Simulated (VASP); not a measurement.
# PdAu3 (Pm-3m) in VASP: a series of runs

The runs below take PdAu3 through single point, with PBEsol+D3(BJ).

All numbers are computed with VASP 6.6.1; they aren't measurements. Logs are shortened: lines on timing, memory, paths and dates and some standing lists are left out, and cuts for length are marked.

### 1 The cell of the first run

Symmetry: Pm-3m, No. 221, cubic system. Conventional cell: a = 4.071 Å, b = 4.071 Å, c = 4.071 Å, α = 90.00°, β = 90.00°, γ = 90.00°. Within 3.8 Å of Pd (site symmetry m-3m) lie 12 Au at 2.88 Å. Within 3.8 Å of Au (site symmetry 4/mmm) lie 4 Pd at 2.88 Å and 8 Au at 2.88 Å.

### 2 Single point, PBEsol+D3(BJ)

File INCAR:

```
ALGO = Normal
EDIFF = 1E-6
ENCUT = 520
GGA = PS
ISIF = 2
ISMEAR = 1
IVDW = 12
LASPH = T
LCHARG = F
LREAL = F
LWAVE = F
NBANDS = 30
NELM = 100
PREC = Accurate
SIGMA = 0.1
```

File KPOINTS:

```
k-points
0
Gamma
  5 5 5
```

File POSCAR:

```
PdAu3
1.0
    4.0710830000      0.0000000000      0.0000000000
    0.0000000000      4.0710830000      0.0000000000
    0.0000000000      0.0000000000      4.0710830000
Pd Au
1 3
Direct
    0.0000000000      0.0000000000      0.0000000000
    0.0000000000      0.5000000000      0.5000000000
    0.5000000000      0.0000000000      0.5000000000
    0.5000000000      0.5000000000      0.0000000000
```

Potentials or basis: VASP PAW PBE potentials, release 64 (Pd, Au).

The run is started by

```sh
> cat potpaw_PBE.64/Pd/POTCAR potpaw_PBE.64/Au/POTCAR > POTCAR
> mpirun -np 1 vasp_std > vasp.out
```

OUTCAR:

```text
EDIFF = 1E-6
   ENCUT = 520
   GGA = PS
   ISIF = 2
   ISMEAR = 1
   IVDW = 12
   LASPH = T
   LREAL = F
   NELM = 100
   PREC = Accurate
 IVDW          = 12

 ion  position               nearest neighbor table
   1  0.000  0.000  0.000-   2 2.88   3 2.88   4 2.88   2 2.88   3 2.88   2 2.88   4 2.88   2 2.88
                             3 2.88   4 2.88   3 2.88   4 2.88
   2  0.000  0.500  0.500-   1 2.88   3 2.88   4 2.88   1 2.88   4 2.88   1 2.88   3 2.88   1 2.88
                             3 2.88   4 2.88   4 2.88   3 2.88
   3  0.500  0.000  0.500-   1 2.88   2 2.88   4 2.88   1 2.88   4 2.88   2 2.88   4 2.88   4 2.88
                             1 2.88   2 2.88   1 2.88   2 2.88
   4  0.500  0.500  0.000-   1 2.88   2 2.88   3 2.88   2 2.88   3 2.88   1 2.88   3 2.88   3 2.88
                             1 2.88   2 2.88   2 2.88   1 2.88

  LATTYP: Found a simple cubic cell.
 ALAT       =     4.0710830000

  Lattice vectors:

 A1 = (   4.0710830000,   0.0000000000,   0.0000000000)
 A2 = (   0.0000000000,   4.0710830000,   0.0000000000)
 A3 = (   0.0000000000,   0.0000000000,   4.0710830000)

Analysis of symmetry for initial positions (statically):
=====================================================================
 Subroutine PRICEL returns:
 Original cell was already a primitive cell.

 Routine SETGRP: Setting up the symmetry group for a
 simple cubic supercell.

 Subroutine GETGRP returns: Found 48 space group operations
 (whereof 48 operations were pure point group operations)
 out of a pool of 48 trial point group operations.

The static configuration has the point symmetry O_h .

Analysis of symmetry for dynamics (positions and initial velocities):
=====================================================================
 Subroutine PRICEL returns:
 Original cell was already a primitive cell.

 Routine SETGRP: Setting up the symmetry group for a
 simple cubic supercell.

 Subroutine GETGRP returns: Found 48 space group operations
 (whereof 48 operations were pure point group operations)
 out of a pool of 48 trial point group operations.

The dynamic configuration has the point symmetry O_h .

 Subroutine INISYM returns: Found 48 space group operations
 (whereof 48 operations are pure point group operations),
 and found     1 'primitive' translations

----------------------------------------------------------------------------------------

                                     Primitive cell

  volume of cell :      67.4730

  direct lattice vectors                    reciprocal lattice vectors
     4.071083000  0.000000000  0.000000000     0.245634884  0.000000000  0.000000000
     0.000000000  4.071083000  0.000000000     0.000000000  0.245634884  0.000000000
     0.000000000  0.000000000  4.071083000     0.000000000  0.000000000  0.245634884

  length of vectors
     4.071083000  4.071083000  4.071083000     0.245634884  0.245634884  0.245634884

  position of ions in fractional coordinates (direct lattice)
     0.000000000  0.000000000  0.000000000
     0.000000000  0.500000000  0.500000000
     0.500000000  0.000000000  0.500000000
     0.500000000  0.500000000  0.000000000

  ion indices of the primitive-cell ions
   primitive index   ion index
                 1           1
                 2           2
                 3           3
                 4           4

----------------------------------------------------------------------------------------

 KPOINTS: k-points

Automatic generation of k-mesh.
 Grid dimensions read from file:
 generate k-points for:    5    5    5

 Generating k-lattice:

  Cartesian coordinates                     Fractional coordinates (reciprocal lattice)
     0.049126977  0.000000000  0.000000000     0.200000000  0.000000000  0.000000000
     0.000000000  0.049126977  0.000000000     0.000000000  0.200000000  0.000000000
     0.000000000  0.000000000  0.049126977     0.000000000  0.000000000  0.200000000

  Length of vectors
     0.049126977  0.049126977  0.049126977

  Shift w.r.t. Gamma in fractional coordinates (k-lattice)
     0.000000000  0.000000000  0.000000000

 Subroutine IBZKPT returns following result:
 ===========================================

 Found     10 irreducible k-points:

 Following reciprocal coordinates:
            Coordinates               Weight
  0.000000  0.000000  0.000000      1.000000
  0.200000  0.000000  0.000000      6.000000
  0.400000  0.000000  0.000000      6.000000
  0.200000  0.200000  0.000000     12.000000
  0.400000  0.200000  0.000000     24.000000
  0.400000  0.400000  0.000000     12.000000
  0.200000  0.200000  0.200000      8.000000
  0.400000  0.200000  0.200000     24.000000
  0.400000  0.400000  0.200000     24.000000
  0.400000  0.400000  0.400000      8.000000
   k-points           NKPTS =     10   k-points in BZ     NKDIM =     10   number of bands    NBANDS=     30
   number of dos      NEDOS =    301   number of ions     NIONS =      4
   total plane-waves  NPLWV =  27000
   dimension x,y,z NGX =    30 NGY =   30 NGZ =   30
   dimension x,y,z NGXF=    60 NGYF=   60 NGZF=   60
   ions per type =               1   3
   NGX,Y,Z   is equivalent  to a cutoff of  12.25, 12.25, 12.25 a.u.
   NGXF,Y,Z  is equivalent  to a cutoff of  24.50, 24.50, 24.50 a.u.
 SYSTEM =  unknown system
   PREC   = accura    normal or accurate (medium, high low for compatibility)
   ISTART =      0    job   : 0-new  1-cont  2-samecut
   ICHARG =      2    charge: 1-file 2-atom 10-const
   ISPIN  =      1    spin polarized calculation?
   LNONCOLLINEAR =      F non collinear calculations
   LSORBIT =      F    spin-orbit coupling
   LASPH  =      T    aspherical Exc in radial PAW
   ENCUT  =  520.0 eV  38.22 Ry    6.18 a.u.   7.57  7.57  7.57*2*pi/ulx,y,z
   NELM   =    100;   NELMIN=  2; NELMDL= -5     # of ELM steps
   EDIFF  = 0.1E-05   stopping-criterion for ELM
   LREAL  =      F    real-space projection
   EDIFFG = 0.1E-04   stopping-criterion for IOM
   NSW    =      0    number of steps for IOM
   IBRION =     -1    ionic relax: 0-MD 1-quasi-New 2-CG
   NFREE  =      0    steps in history (QN), initial steepest desc. (CG)
   ISIF   =      2    stress and relaxation
   ISYM   =      2    0-nonsym 1-usesym 2-fastsym
   POTIM  = 0.5000    time-step for ionic-motion
   TEBEG  =    0.0;   TEEND  =   0.0 temperature during run
   PSTRESS=    0.0 pullay stress
   NELECT =      43.0000    total number of electrons
   NUPDOWN=      -1.0000    fix difference up-down
   EMIN   =  10.00;   EMAX   =-10.00  energy-range for DOS
   EFERMI =   0.00;   METHOD = LEGACY
   ISMEAR =     1;   SIGMA  =   0.10  broadening in eV -4-tet -1-fermi 0-gaus
   EFERMI_NEDOS =   21; number of points for ismear=-14 and -15
   IALGO  =     38    algorithm
   IMIX   =      4    mixing-type and parameters
     AMIX     =   0.40;   BMIX     =  1.00
     AMIX_MAG =   1.60;   BMIX_MAG =  1.00
  volume/ion in A,a.u.               =      16.87       113.83
  Fermi-wavevector in a.u.,A,eV,Ry     =   1.408816  2.662277 27.004344  1.984763
  Thomas-Fermi vector in A             =   2.530935
   LORBIT       =      0    0 simple, 1 ext, 2 COOP (PROOUT), +10 PAW based schemes
   GGA     = PS    functional components
   LHFCALC =     F    Hartree Fock is set to
   AEXX    =    0.0000 exact exchange contribution
   IVDW    =    12    specifies the selected vdW correction
   LEPSILON=     F    determine dielectric tensor
   LRPA    =     F    only Hartree local field effects (RPA)
 non-spin polarized calculation
 Methfessel and Paxton  Order N= 1 SIGMA  =   0.10
  energy-cutoff  :      520.00
  volume of cell :       67.47
 maximum number of plane-waves:      1839
 NGX is ok and might be reduce to    30
   NGX = 15   NGY = 15   NGZ = 15

 number of electron      42.9999990 magnetization

 Free energy of the ion-electron system (eV)
  ---------------------------------------------------
  ext. energy  EPLUGINS =         0.00000000
  ---------------------------------------------------
  free energy    TOTEN  =       -18.06120008 eV

  energy without entropy =      -18.06096425  energy(sigma->0) =      -18.06112147

 E-fermi :   8.9865     XC(G=0): -12.8454

 val. band max:        8.4640623787   @ k =   0.2000   0.0000   0.0000
 cond. band min:       9.0167474035   @ k =   0.4000   0.4000   0.0000
 fundamental gap:      0.5526850248
 Fermi energy:         8.9864706726

 k-point     1 :       0.0000    0.0000    0.0000
  band No.  band energies     occupation
      1      -0.2780      2.00000
      2       2.1685      2.00000
      3       2.5646      2.00000
      4       2.5646      2.00000
      5       2.6570      2.00000
      6       2.6570      2.00000
[... 22 lines left out ...]
     29      19.4329      0.00000
     30      19.4329      0.00000

 k-point     2 :       0.2000    0.0000    0.0000
  band No.  band energies     occupation
      1       0.1703      2.00000
      2       2.4171      2.00000
      3       2.7129      2.00000
      4       2.8031      2.00000
      5       2.8894      2.00000
      6       2.9067      2.00000
[... 22 lines left out ...]
     29      18.8742      0.00000
     30      19.0129      0.00000

 k-point     3 :       0.4000    0.0000    0.0000
  band No.  band energies     occupation
      1       1.3116      2.00000
      2       2.7379      2.00000
      3       3.0386      2.00000
      4       3.1423      2.00000
      5       3.6292      2.00000
      6       3.6292      2.00000
[... 22 lines left out ...]
     29      18.6087      0.00000
     30      18.9226      0.00000

 k-point     4 :       0.2000    0.2000    0.0000
  band No.  band energies     occupation
      1       0.5892      2.00000
      2       2.6594      2.00000
      3       2.9376      2.00000
      4       2.9568      2.00000
      5       2.9780      2.00000
      6       3.0964      2.00000
[... 154 lines left out ...]
     29      20.3571      0.00000
     30      20.4829      0.00000

 k-point     9 :       0.4000    0.4000    0.2000
  band No.  band energies     occupation
      1       2.2331      2.00000
      2       2.7688      2.00000
      3       2.9674      2.00000
      4       3.0862      2.00000
      5       4.0899      2.00000
      6       4.1527      2.00000
[... 22 lines left out ...]
     29      21.1536      0.00000
     30      22.6447      0.00000

 k-point    10 :       0.4000    0.4000    0.4000
  band No.  band energies     occupation
      1       2.0769      2.00000
      2       2.3526      2.00000
      3       2.3526      2.00000
      4       2.6478      2.00000
      5       4.3072      2.00000
      6       4.3072      2.00000
[... 22 lines left out ...]
     29      23.5297      0.00000
     30      23.7164      0.00000

------------------------ aborting loop because EDIFF is reached ----------------------------------------

 Edisp (eV)   -2.45372

 E8    (eV) :    -1.6535

  FORCE on cell =-STRESS in cart. coord.  units (eV):
  Direction    XX          YY          ZZ          XY          YZ          ZX
  --------------------------------------------------------------------------------------
  -------------------------------------------------------------------------------------
  Total      -4.98560    -4.98560    -4.98560    -0.00000     0.00000     0.00000
  in kB    -118.38543  -118.38543  -118.38543    -0.00000     0.00000     0.00000
  external pressure =     -118.39 kB  Pullay stress =        0.00 kB

 VOLUME and BASIS-vectors are now :
 -----------------------------------------------------------------------------
  energy-cutoff  :      520.00
  volume of cell :       67.47
      direct lattice vectors                 reciprocal lattice vectors
     4.071083000  0.000000000  0.000000000     0.245634884  0.000000000  0.000000000
     0.000000000  4.071083000  0.000000000     0.000000000  0.245634884  0.000000000
     0.000000000  0.000000000  4.071083000     0.000000000  0.000000000  0.245634884

 POSITION                                       TOTAL-FORCE (eV/Angst)
 -----------------------------------------------------------------------------------
      0.00000      0.00000      0.00000         0.000000      0.000000      0.000000
      0.00000      2.03554      2.03554         0.000000      0.000000      0.000000
      2.03554      0.00000      2.03554         0.000000      0.000000      0.000000
      2.03554      2.03554      0.00000         0.000000      0.000000      0.000000
 -----------------------------------------------------------------------------------
    total drift:                                0.000000      0.000000     -0.000000

  FREE ENERGIE OF THE ION-ELECTRON SYSTEM (eV)
  ---------------------------------------------------
  free  energy   TOTEN  =       -20.5149229135 eV

  energy  without entropy=      -20.5146870828  energy(sigma->0) =      -20.51484430
```

It took 12 s on 1 thread of AMD EPYC 9R45 (Zen 5), shared host; peak memory 0.15 GiB.

Results:

| Property | Result |
| --- | --- |
| Free energy | -20.5149 eV |
| Pressure | -11.8 GPa |
| Band gap on the k mesh | zero (an odd number of electrons rules out a gap without spin polarisation) |
| Dispersion energy per atom | -0.613 eV |

Caveat: the PAW data sets were made with another functional, which shifts forces and pressure a little; spin-orbit coupling is left out, which moves the levels of the heavy elements.

### 3 Single point, PBEsol+D3(BJ)

File INCAR:

```
SYSTEM = PdAu3
  ALGO = Normal
  EDIFF = 1E-6
  ENCUT = 520
  GGA = PS
  ISIF = 2
  ISMEAR = 1
  IVDW = 12
  LASPH = .TRUE.
  LCHARG = .FALSE.
  LREAL = .FALSE.
  LWAVE = .FALSE.
  NBANDS = 30
  NELM = 80
  PREC = Accurate
  SIGMA = 0.05
```

File KPOINTS:

```
k-points
0
G
  5 5 5
  0 0 0
```

POSCAR is that of step 2.

Potentials or basis: VASP PAW PBE potentials, release 64 (Pd, Au).

The run is started by

```sh
> cat potpaw_PBE.64/Pd/POTCAR potpaw_PBE.64/Au/POTCAR > POTCAR
> mpirun -np 1 vasp_std > vasp.out
```

Run time: 11 s. Hardware: 1 thread of AMD EPYC 9R45 (Zen 5), shared host; peak memory 0.15 GiB.

It converged, with:

- Free energy: -20.5144 eV
- Pressure: -11.8 GPa
- Band gap on the k mesh: zero (an odd number of electrons rules out a gap without spin polarisation)
- Dispersion energy per atom: -0.613 eV

Levels at points of the mesh, in eV from the Fermi level:
```
           k point  band 18  band 19  band 20  band 21  band 22  band 23  band 24  band 25
(0.00, 0.00, 0.00)    -1.00    -0.56    -0.56    -0.56     1.46     1.46     1.46     5.99
```

Caveat: the PAW data sets were made with another functional, which shifts forces and pressure a little; spin-orbit coupling is left out, which moves the levels of the heavy elements.
